PBE puts the bulk modulus of osmium within 1.5 % of experiment, apparently helped by a crystal that is too big, while every level tried makes the pressure derivative $K_0'$ more than a fifth too high. The measurements come from "Experimental Evidence for a High-Pressure Isostructural Phase Transition in Osmium" (2004, doi:10.1103/PhysRevLett.93.095502), where commercial powder was compressed to 75 GPa in helium, with a finer low-pressure run in neon.

| quantity, as the paper describes it | measured | unit | conditions | method | source |
| --- | --- | --- | --- | --- | --- |
| bulk modulus: isothermal K0, third-order Birch-Murnaghan fit to all data | 411 ± 6 | GPa | room temperature | angle-dispersive XRD in diamond anvil cell | this paper |
| bulk modulus derivative: K0', third-order Birch-Murnaghan fit to all data | 4.0 ± 0.2 | – | room temperature | angle-dispersive XRD in diamond anvil cell | this paper |

Both values come from one fit, in which a lower $K_0$ can be traded for a higher $K_0'$. A second minimisation with the same equation, which the authors call more robust, gives 410.9 ± 1.2 GPa and 3.97 ± 0.04; a Vinet fit gives 410 ± 6 GPa and 4.2 ± 0.2. An earlier measurement cited there gave 462 GPa and 2.4; the authors blame inaccurate volumes and pressure gradients.

The target is a mean miss of 12 % or less over the two quantities. The old and new measured pairs lie 26 % apart on that scale, so a calculation meeting the target would be nearer to the new pair than to the old.

All levels were run in VASP 6.6.1 at seven volumes, relaxing the cell shape at each. The nuclei are static and spin-orbit coupling is absent.

The first rung, PBE with an 8×8×5 mesh and 300 eV, tests whether light settings suffice. It gives 405.1 GPa and 5.10, a mean miss of about 14 %, and fails on $K_0'$. The next rung should firm up the curvature with a 15×15×9 mesh and 600 eV, and show what a more tightly binding functional does.

That rung, LDA, gives 453.9 GPa and 4.86. The mean miss grows to 16.0 %, and PBE at the same settings should cure the overbinding.

It does: PBE gives 405.0 GPa and 4.95, missing by about 13 %, just outside the target. Compared with the first rung, $K_0$ hardly moves and $K_0'$ falls by 0.15, so light settings explain little of its excess. Besides that excess, what remains is a cell about 2 % too large in volume, which r2SCAN is expected to improve.

r2SCAN brings the volume to within about 0.5 % of the measured 27.941 Å$^3$, but gives 435.1 GPa and 4.88, a mean miss of about 14 %, again outside the target.

| quantity | level | computed | measured | computed − measured | CPU time in min (processor) |
| --- | --- | --- | --- | --- | --- |
| bulk modulus (GPa) | PBE, coarse k mesh, 300 eV (equation of state) | 405.1 | 411 ± 6 | −5.9 (−1.4 %) | 0.76 (Xeon 8488C) |
|  | LDA (equation of state) | 453.9 |  | +42.9 (+10.4 %) | 3.1 (Xeon 6975P) |
|  | PBE (equation of state) | 405.0 |  | −6.0 (−1.5 %) | 3.4 (Xeon 6975P) |
|  | r2SCAN (equation of state) | 435.1 |  | +24.1 (+5.9 %) | 32 (Xeon 8488C) |
| pressure derivative of bulk modulus | PBE, coarse k mesh, 300 eV | 5.10 | 4.0 ± 0.2 | +1.10 (+27.5 %) | 0.76 (Xeon 8488C) |
|  | LDA | 4.86 |  | +0.86 (+21.6 %) | 3.1 (Xeon 6975P) |
|  | PBE | 4.95 |  | +0.95 (+23.7 %) | 3.4 (Xeon 6975P) |
|  | r2SCAN | 4.88 |  | +0.88 (+21.9 %) | 32 (Xeon 8488C) |

The r2SCAN run at the equilibrium volume shows how one point is made. `ISIF = 4` holds the volume while the shape relaxes, and `energy(sigma->0)` supplies the entry at 28.0916 Å$^3$ in the closing table, whose pressures come from the stress of each run and agree closely with the fitted curve.

Input:

```
=== INCAR ===
  ALGO = Normal
  EDIFF = 1E-7
  EDIFFG = -0.01
  ENCUT = 600
  IBRION = 2
  ISIF = 4
  ISMEAR = 1
  LASPH = True
  LCHARG = False
  LMIXTAU = True
  LREAL = False
  LWAVE = False
  METAGGA = R2SCAN
  NELM = 80
  NSW = 40
  PREC = Accurate
  SIGMA = 0.1
=== KPOINTS ===
k-points
0
Gamma
  15 15 9
=== POSCAR ===
Os
1.0
    2.7381124787      0.0000000000      0.0000000000
   -1.3690562393      2.3712749649      0.0000000000
    0.0000000000      0.0000000000      4.3265715825
  Os
     2
Direct
     0.3333333332999970    0.6666666667000030    0.2500000000000000
     0.6666666667000030    0.3333333332999970    0.7500000000000000
=== PAW datasets ===
Os (PBE set)
[the cell comes from an earlier relaxation]
```

Command:

```
mpirun -np 1 vasp_std > vasp.out
```

Output ([...] marks what is left out):

```
--- OSZICAR ---
N       E                     dE             d eps       ncg     rms          rms(c)
[...]
DAV:  16    -0.106013145352E+03   -0.38861E-06   -0.35072E-07  3156   0.519E-03    0.137E-03
DAV:  17    -0.106013145434E+03   -0.82491E-07   -0.13604E-08  1668   0.151E-03
   1 F= -.10601315E+03 E0= -.10601350E+03  d E =-.106013E+03
--- OUTCAR ---
 The point group associated with its full space group is D_6h.
 Subroutine INISYM returns: Found 24 space group operations
 Found    135 irreducible k-points:
   k-points           NKPTS =    135   k-points in BZ     NKDIM =    135   number of bands    NBANDS=     12
[...]
  in kB        0.2034647      0.2034647     -0.3049103      0.0000000     -0.0000000      0.0000000
  external PRESSURE =       0.0340064 kB  Pullay stress =       0.0000000 kB
[...]
 VOLUME and BASIS-vectors are now :
  energy-cutoff  :      600.00
  volume of cell :       28.09
      direct lattice vectors                 reciprocal lattice vectors
     2.738112479  0.000000000  0.000000000     0.365215092  0.210857032  0.000000000
    -1.369056239  2.371274965  0.000000000     0.000000000  0.421714063  0.000000000
     0.000000000  0.000000000  4.326571582     0.000000000  0.000000000  0.231129887
[...]
 POSITION                                       TOTAL-FORCE (eV/Angst)
     -0.00000      1.58085      1.08164         0.000000     -0.000000      0.000000
      1.36906      0.79042      3.24493         0.000000      0.000000      0.000000
[...]
  FREE ENERGIE OF THE ION-ELECTRON SYSTEM (eV)
  free  energy   TOTEN  =      -106.0131454341 eV
  energy  without entropy=     -106.0142058731  energy(sigma->0) =     -106.01349891
[...]
 reached required accuracy - stopping structural energy minimisation
[...]
[table of the fit, gathered from the runs at each volume]
  V (A^3/cell)   E(sigma->0) (eV)   P (GPa)
      26.4061      -105.858266     31.32
      26.9680      -105.947236     19.64
      27.5298      -105.997561      9.25
      28.0916      -106.013499      0.00
      28.6535      -105.998869     -8.20
      29.2153      -105.957066    -15.50
      29.7771      -105.891134    -21.98
```

Time: 2.5 min of wall time (2.5 min of CPU time) on 1 MPI rank of Intel Xeon Platinum 8488C (Sapphire Rapids), shared host; peak memory 0.2 GiB.

That table also shows how strongly $K_0$ depends on the size of the cell. Its pressure differences imply that the modulus falls by about a tenth when the volume grows by 2 %. If the same slope holds for the other functionals, PBE at the measured volume would be roughly a tenth stiffer and lose its agreement, whereas LDA, whose cell is about 2 % too small, would come close to experiment. r2SCAN would become slightly stiffer and miss by more. The order of LDA and PBE would thus reverse, so cell size accounts for the order seen in the table but does not remove the spread.

Thermal and zero-point motion should soften the static moduli by roughly 1 to 5 %, partly through expansion that the measured volume already contains. Applied to the tabulated values, this helps LDA and r2SCAN but not PBE; at the measured volume, where PBE too is too stiff, what is left of the softening would help it as well. The size of the spin-orbit effect is left open by these runs.

The paper's own calculations, with ultrasoft pseudopotentials and relaxed hcp cells, gave 437.3 GPa in LDA and 382.3 GPa in the PW91 form of GGA. The LDA result here is about 17 GPa higher, so a PBE miss of 6.0 GPa is smaller than the difference that potentials and settings can make within one functional.

The excess in $K_0'$ is common to all levels and says little about which functional is better. The paper's calculations share it more weakly, with 4.46 in LDA and 4.60 in PW91. The authors regard an earlier LDA value of 4.4 as agreeing well with their measurement, though it lies twice the stated error above it.

The fits themselves deserve suspicion first. The r2SCAN points run from −21.98 to 31.32 GPa, the measured ones from zero to 75 GPa across a compressibility anomaly near 25 GPa. Fitting the data below and above it separately gives $K_0$ of 392 ± 2 and 400 ± 5.5 GPa; the authors find this split statistically significant at the 96 % level but report no $K_0'$ for it. The lower values probably go with a larger $K_0'$. Against 392 GPa, PBE is roughly 3 % high, r2SCAN 11 % and LDA 16 %. Refitting computed volumes between zero and 75 GPa would test the effect of range.

Pressure calibration is another candidate. The high-pressure runs relied on ruby alone, with a calibration that the paper cites from 1986; later revisions, recalled here from memory, raise the highest pressures by a few per cent, and $K_0'$ with them. Stress in the frozen pressure media would more likely make the sample look too stiff, though the narrow diffraction lines argue against much of it.

On the computed side, the output lists 12 bands, too few to hold the 5p electrons of two atoms as well as their valence electrons. Those shells are frozen, which may distort the response to compression at every level; a dataset that frees them would tell.

PBEsol and PBE+D3(BJ) equations of state and AM05 and RPBE relaxations were planned but did not finish in time.

No level meets the target against the Birch–Murnaghan values, and this is the like-for-like test, since the calculations were fitted with the same equation. Against the Vinet values both PBE settings and r2SCAN would pass, but that mixes two equations; it shows only that the margin is small compared with the choice of fit. Raising the measured $K_0'$ by its stated error of 0.2 would let the same three pass, so their failure is narrow. Every computed $K_0'$ is nonetheless far closer to 4.0 than to 2.4, while $K_0$ alone does not decide between the two measurements, since LDA lies nearer to the older one.
